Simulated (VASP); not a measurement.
# NaWO3 (Pm-3m) in VASP: a series of runs

NaWO3 is run at these levels: r2SCAN; tasks: single point.

Everything below comes from runs of VASP 6.6.1. Logs are shortened: lines on timing, memory, paths and dates and some standing lists are left out, and cuts for length are marked.

**1. The cell of the first run**

Symmetry: Pm-3m, No. 221, cubic system. Conventional cell: a = 3.756 Å, b = 3.756 Å, c = 3.756 Å, α = 90.00°, β = 90.00°, γ = 90.00°. Within 3.5 Å of Na (site symmetry m-3m) lie 12 O at 2.66 Å and 8 W at 3.25 Å. W (site symmetry m-3m) has 6 O at 1.88 Å within 2.5 Å. Within 2.5 Å of O (site symmetry 4/mmm) lie 2 W at 1.88 Å.

**2. Single point, r2SCAN (10.60 Å³/atom)**

POSCAR

```
NaWO3
1.0
    3.7564902975      0.0000000000      0.0000000000
    0.0000000000      3.7564902975      0.0000000000
    0.0000000000      0.0000000000      3.7564902975
Na W O
1 1 3
Direct
    0.0000000000      0.0000000000      0.0000000000
    0.5000000000      0.5000000000      0.5000000000
    0.5000000000      0.5000000000      0.0000000000
    0.0000000000      0.5000000000      0.5000000000
    0.5000000000      0.0000000000      0.5000000000
```

INCAR.step1

```
SYSTEM = NaWO3
PREC = Accurate
ENCUT = 660
ISMEAR = 0
SIGMA = 0.1
LREAL = .FALSE.
LASPH = .TRUE.
NELM = 120
NBANDS = 28
GGA = PE
ALGO = Normal
EDIFF = 1E-5
LWAVE = .TRUE.
LCHARG = .FALSE.
GGA_COMPAT = .FALSE.
```

INCAR.step2

```
SYSTEM = NaWO3
PREC = Accurate
ENCUT = 660
EDIFF = 1E-6
ISMEAR = 0
SIGMA = 0.1
LREAL = .FALSE.
LASPH = .TRUE.
NELM = 120
ALGO = Normal
ISIF = 2
LWAVE = .FALSE.
LCHARG = .FALSE.
METAGGA = R2SCAN
LMIXTAU = .TRUE.
NBANDS = 28
ISTART = 1
GGA_COMPAT = .FALSE.
```

KPOINTS

```
regular mesh
0
G
  10 10 10
  0 0 0
```

Potentials or basis: VASP PAW PBE potentials, release 64 (Na_sv, W_sv, O).

Started as:

```console
$ cat potpaw_PBE.64/Na_sv/POTCAR potpaw_PBE.64/W_sv/POTCAR potpaw_PBE.64/O/POTCAR > POTCAR
$ cp INCAR.step1 INCAR
$ mpirun -np 1 vasp_std > vasp.out
$ cp INCAR.step2 INCAR
$ mpirun -np 1 vasp_std > vasp.out
```

OUTCAR:

```text
SYSTEM = NaWO3
   PREC = Accurate
   ENCUT = 660
   EDIFF = 1E-6
   ISMEAR = 0
   LREAL = .FALSE.
   LASPH = .TRUE.
   NELM = 120
   ISIF = 2
   METAGGA = R2SCAN
   ISTART = 1

 ion  position               nearest neighbor table
   1  0.000  0.000  0.000-
   2  0.500  0.500  0.500-   3 1.88   4 1.88   5 1.88   3 1.88   5 1.88   4 1.88
   3  0.500  0.500  0.000-   2 1.88   2 1.88
   4  0.000  0.500  0.500-   2 1.88   2 1.88
   5  0.500  0.000  0.500-   2 1.88   2 1.88

  LATTYP: Found a simple cubic cell.
 ALAT       =     3.7564902975

  Lattice vectors:

 A1 = (   3.7564902975,   0.0000000000,   0.0000000000)
 A2 = (   0.0000000000,   3.7564902975,   0.0000000000)
 A3 = (   0.0000000000,   0.0000000000,   3.7564902975)

Analysis of symmetry for initial positions (statically):
=====================================================================
 Subroutine PRICEL returns:
 Original cell was already a primitive cell.

 Routine SETGRP: Setting up the symmetry group for a
 simple cubic supercell.

 Subroutine GETGRP returns: Found 48 space group operations
 (whereof 48 operations were pure point group operations)
 out of a pool of 48 trial point group operations.

The static configuration has the point symmetry O_h .

Analysis of symmetry for dynamics (positions and initial velocities):
=====================================================================
 Subroutine PRICEL returns:
 Original cell was already a primitive cell.

 Routine SETGRP: Setting up the symmetry group for a
 simple cubic supercell.

 Subroutine GETGRP returns: Found 48 space group operations
 (whereof 48 operations were pure point group operations)
 out of a pool of 48 trial point group operations.

The dynamic configuration has the point symmetry O_h .

 Subroutine INISYM returns: Found 48 space group operations
 (whereof 48 operations are pure point group operations),
 and found     1 'primitive' translations

----------------------------------------------------------------------------------------

                                     Primitive cell

  volume of cell :      53.0087

  direct lattice vectors                    reciprocal lattice vectors
     3.756490298  0.000000000  0.000000000     0.266205932  0.000000000  0.000000000
     0.000000000  3.756490298  0.000000000     0.000000000  0.266205932  0.000000000
     0.000000000  0.000000000  3.756490298     0.000000000  0.000000000  0.266205932

  length of vectors
     3.756490298  3.756490298  3.756490298     0.266205932  0.266205932  0.266205932

  position of ions in fractional coordinates (direct lattice)
     0.000000000  0.000000000  0.000000000
     0.500000000  0.500000000  0.500000000
     0.500000000  0.500000000  0.000000000
     0.000000000  0.500000000  0.500000000
     0.500000000  0.000000000  0.500000000

  ion indices of the primitive-cell ions
   primitive index   ion index
                 1           1
                 2           2
                 3           3
                 4           4
                 5           5

----------------------------------------------------------------------------------------

 KPOINTS: regular mesh

Automatic generation of k-mesh.
 Grid dimensions read from file:
 generate k-points for:   10   10   10

 Generating k-lattice:

  Cartesian coordinates                     Fractional coordinates (reciprocal lattice)
     0.026620593  0.000000000  0.000000000     0.100000000  0.000000000  0.000000000
     0.000000000  0.026620593  0.000000000     0.000000000  0.100000000  0.000000000
     0.000000000  0.000000000  0.026620593     0.000000000  0.000000000  0.100000000

  Length of vectors
     0.026620593  0.026620593  0.026620593

  Shift w.r.t. Gamma in fractional coordinates (k-lattice)
     0.000000000  0.000000000  0.000000000

 Subroutine IBZKPT returns following result:
 ===========================================

 Found     56 irreducible k-points:

 Following reciprocal coordinates:
            Coordinates               Weight
  0.000000  0.000000  0.000000      1.000000
  0.100000  0.000000  0.000000      6.000000
  0.200000  0.000000  0.000000      6.000000
  0.300000  0.000000  0.000000      6.000000
  0.400000  0.000000  0.000000      6.000000
  0.500000  0.000000  0.000000      3.000000
[... 16 lines left out ...]
  0.200000  0.100000  0.100000     24.000000
  0.300000  0.100000  0.100000     24.000000
 [... further k-points ...]
   k-points           NKPTS =     56   k-points in BZ     NKDIM =     56   number of bands    NBANDS=     28
   number of dos      NEDOS =    301   number of ions     NIONS =      5
   total plane-waves  NPLWV =  32768
   dimension x,y,z NGX =    32 NGY =   32 NGZ =   32
   dimension x,y,z NGXF=    64 NGYF=   64 NGZF=   64
   ions per type =               1   1   3
   NGX,Y,Z   is equivalent  to a cutoff of  14.16, 14.16, 14.16 a.u.
   NGXF,Y,Z  is equivalent  to a cutoff of  28.32, 28.32, 28.32 a.u.
 SYSTEM =  NaWO3
   PREC   = accura    normal or accurate (medium, high low for compatibility)
   ISTART =      1    job   : 0-new  1-cont  2-samecut
   ICHARG =      0    charge: 1-file 2-atom 10-const
   ISPIN  =      1    spin polarized calculation?
   LNONCOLLINEAR =      F non collinear calculations
   LSORBIT =      F    spin-orbit coupling
   LASPH  =      T    aspherical Exc in radial PAW
   ENCUT  =  660.0 eV  48.51 Ry    6.96 a.u.   7.87  7.87  7.87*2*pi/ulx,y,z
   NELM   =    120;   NELMIN=  2; NELMDL=  0     # of ELM steps
   EDIFF  = 0.1E-05   stopping-criterion for ELM
   LREAL  =      F    real-space projection
   EDIFFG = 0.1E-04   stopping-criterion for IOM
   NSW    =      0    number of steps for IOM
   IBRION =     -1    ionic relax: 0-MD 1-quasi-New 2-CG
   NFREE  =      0    steps in history (QN), initial steepest desc. (CG)
   ISIF   =      2    stress and relaxation
   ISYM   =      2    0-nonsym 1-usesym 2-fastsym
   POTIM  = 0.5000    time-step for ionic-motion
   TEBEG  =    0.0;   TEEND  =   0.0 temperature during run
   PSTRESS=    0.0 pullay stress
   NELECT =      41.0000    total number of electrons
   NUPDOWN=      -1.0000    fix difference up-down
   EMIN   =  10.00;   EMAX   =-10.00  energy-range for DOS
   EFERMI =   0.00;   METHOD = LEGACY
   ISMEAR =     0;   SIGMA  =   0.10  broadening in eV -4-tet -1-fermi 0-gaus
   EFERMI_NEDOS =   21; number of points for ismear=-14 and -15
   IALGO  =     38    algorithm
   IMIX   =      4    mixing-type and parameters
     AMIX     =   0.40;   BMIX     =  1.00
     AMIX_MAG =   1.60;   BMIX_MAG =  1.00
  volume/ion in A,a.u.               =      10.60        71.54
  Fermi-wavevector in a.u.,A,eV,Ry     =   1.502752  2.839789 30.725522  2.258262
  Thomas-Fermi vector in A             =   2.613951
   LORBIT       =      0    0 simple, 1 ext, 2 COOP (PROOUT), +10 PAW based schemes
   METAGGA = R2SCAN    functional components
   LHFCALC =     F    Hartree Fock is set to
   AEXX    =    0.0000 exact exchange contribution
   IVDW    =     0    specifies the selected vdW correction
   LEPSILON=     F    determine dielectric tensor
   LRPA    =     F    only Hartree local field effects (RPA)
 non-spin polarized calculation
 Gauss-broadening in eV      SIGMA  =   0.10
  energy-cutoff  :      660.00
  volume of cell :       53.01
 maximum number of plane-waves:      2058
 NGX is ok and might be reduce to    32
   NGX = 15   NGY = 15   NGZ = 15

 number of electron      41.0000038 magnetization

 Free energy of the ion-electron system (eV)
  ---------------------------------------------------
  ext. energy  EPLUGINS =         0.00000000
  ---------------------------------------------------
  free energy    TOTEN  =       -83.72612952 eV

  energy without entropy =      -83.71494930  energy(sigma->0) =      -83.72053941

 E-fermi :   7.4076     XC(G=0): -11.9855

 val. band max:        7.3806786964   @ k =   0.2000   0.1000   0.0000
 cond. band min:       7.4135137391   @ k =   0.3000   0.2000   0.1000
 fundamental gap:      0.0328350428
 Fermi energy:         7.4076363188

 k-point     1 :       0.0000    0.0000    0.0000
  band No.  band energies     occupation
      1     -70.8223      2.00000
      2     -48.2007      2.00000
      3     -34.5496      2.00000
      4     -34.5496      2.00000
      5     -34.5496      2.00000
      6     -18.6210      2.00000
[... 20 lines left out ...]
     27      16.2745      0.00000
     28      16.2745      0.00000

 k-point     2 :       0.1000    0.0000    0.0000
  band No.  band energies     occupation
      1     -70.8221      2.00000
      2     -48.2006      2.00000
      3     -34.5620      2.00000
      4     -34.5491      2.00000
      5     -34.5491      2.00000
      6     -18.6286      2.00000
[... 20 lines left out ...]
     27      16.2044      0.00000
     28      16.4636      0.00000

 k-point     3 :       0.2000    0.0000    0.0000
  band No.  band energies     occupation
      1     -70.8219      2.00000
      2     -48.2005      2.00000
      3     -34.5943      2.00000
      4     -34.5477      2.00000
      5     -34.5477      2.00000
      6     -18.6449      2.00000
[... 20 lines left out ...]
     27      15.9504      0.00000
     28      16.9837      0.00000

 k-point     4 :       0.3000    0.0000    0.0000
  band No.  band energies     occupation
      1     -70.8215      2.00000
      2     -48.2003      2.00000
      3     -34.6337      2.00000
      4     -34.5460      2.00000
      5     -34.5460      2.00000
      6     -18.6648      2.00000
[... 578 lines left out ...]
     27      16.4489      0.00000
     28      16.4489      0.00000

 k-point    23 :       0.2000    0.1000    0.1000
  band No.  band energies     occupation
      1     -70.8216      2.00000
      2     -48.2004      2.00000
      3     -34.5932      2.00000
      4     -34.5596      2.00000
      5     -34.5595      2.00000
      6     -18.6434      2.00000
[... 20 lines left out ...]
     27      16.2039      0.00000
     28      16.9324      0.00000

 k-point    24 :       0.3000    0.1000    0.1000
  band No.  band energies     occupation
      1     -70.8213      2.00000
      2     -48.2002      2.00000
      3     -34.6326      2.00000
      4     -34.5580      2.00000
      5     -34.5577      2.00000
      6     -18.6609      2.00000
[... 20 lines left out ...]
     27      15.7672      0.00000
     28      17.5873      0.00000

 [... further k-points ...]

------------------------ aborting loop because EDIFF is reached ----------------------------------------

  FORCE on cell =-STRESS in cart. coord.  units (eV):
  Direction    XX          YY          ZZ          XY          YZ          ZX
  --------------------------------------------------------------------------------------
  -------------------------------------------------------------------------------------
  Total        9.0615880      9.0615880      9.0615880      0.0000000      0.0000000      0.0000000
  in kB      273.8848946    273.8848946    273.8848946      0.0000000      0.0000000      0.0000000
  external PRESSURE =     273.8848946 kB  Pullay stress =       0.0000000 kB

 VOLUME and BASIS-vectors are now :
 -----------------------------------------------------------------------------
  energy-cutoff  :      660.00
  volume of cell :       53.01
      direct lattice vectors                 reciprocal lattice vectors
     3.756490298  0.000000000  0.000000000     0.266205932  0.000000000  0.000000000
     0.000000000  3.756490298  0.000000000     0.000000000  0.266205932  0.000000000
     0.000000000  0.000000000  3.756490298     0.000000000  0.000000000  0.266205932

 POSITION                                       TOTAL-FORCE (eV/Angst)
 -----------------------------------------------------------------------------------
      0.00000      0.00000      0.00000         0.000000      0.000000      0.000000
      1.87825      1.87825      1.87825         0.000000      0.000000      0.000000
      1.87825      1.87825      0.00000         0.000000      0.000000      0.000000
      0.00000      1.87825      1.87825         0.000000      0.000000      0.000000
      1.87825      0.00000      1.87825         0.000000      0.000000      0.000000
 -----------------------------------------------------------------------------------
    total drift:                                0.000000     -0.000000     -0.000000

  FREE ENERGIE OF THE ION-ELECTRON SYSTEM (eV)
  ---------------------------------------------------
  free  energy   TOTEN  =       -83.7261295214 eV

  energy  without entropy=      -83.7149493003  energy(sigma->0) =      -83.72053941
```

It took 2.9 min on 1 thread of Intel Xeon Platinum 8375C at 2.90GHz (Ice Lake), shared host; peak memory 0.26 GiB.

Results:

```yaml
Free_energy: -83.7261 eV
Band_gap_on_the_k_mesh: zero (an odd number of electrons rules out a gap without spin polarisation)
```

Levels at points of the mesh, in eV from the Fermi level:
```tsv
k point	band 18	band 19	band 20	band 21	band 22	band 23
(0.00, 0.00, 0.00)	-4.45	-4.45	-4.45	-1.61	-1.61	-1.61
(0.50, 0.00, 0.00)	-5.42	-4.57	-4.57	-1.51	1.99	1.99
(0.50, 0.50, 0.00)	-5.87	-5.37	-3.59	2.04	2.04	3.58
(0.50, 0.50, 0.50)	-3.57	-3.57	-3.57	3.63	3.63	3.63
```

Caveat: the cutoff is under 1.25 times the usual one of these potentials, so pressure, stress and relaxed cells hold a basis-set (Pulay) error; the PAW data sets were made with another functional, which shifts forces and pressure a little; spin-orbit coupling is left out, which moves the levels of the heavy elements; an odd number of electrons without spin polarisation forces a metal; a magnetic or distorted state may lie lower.

(Continued in part 2 of 2.)
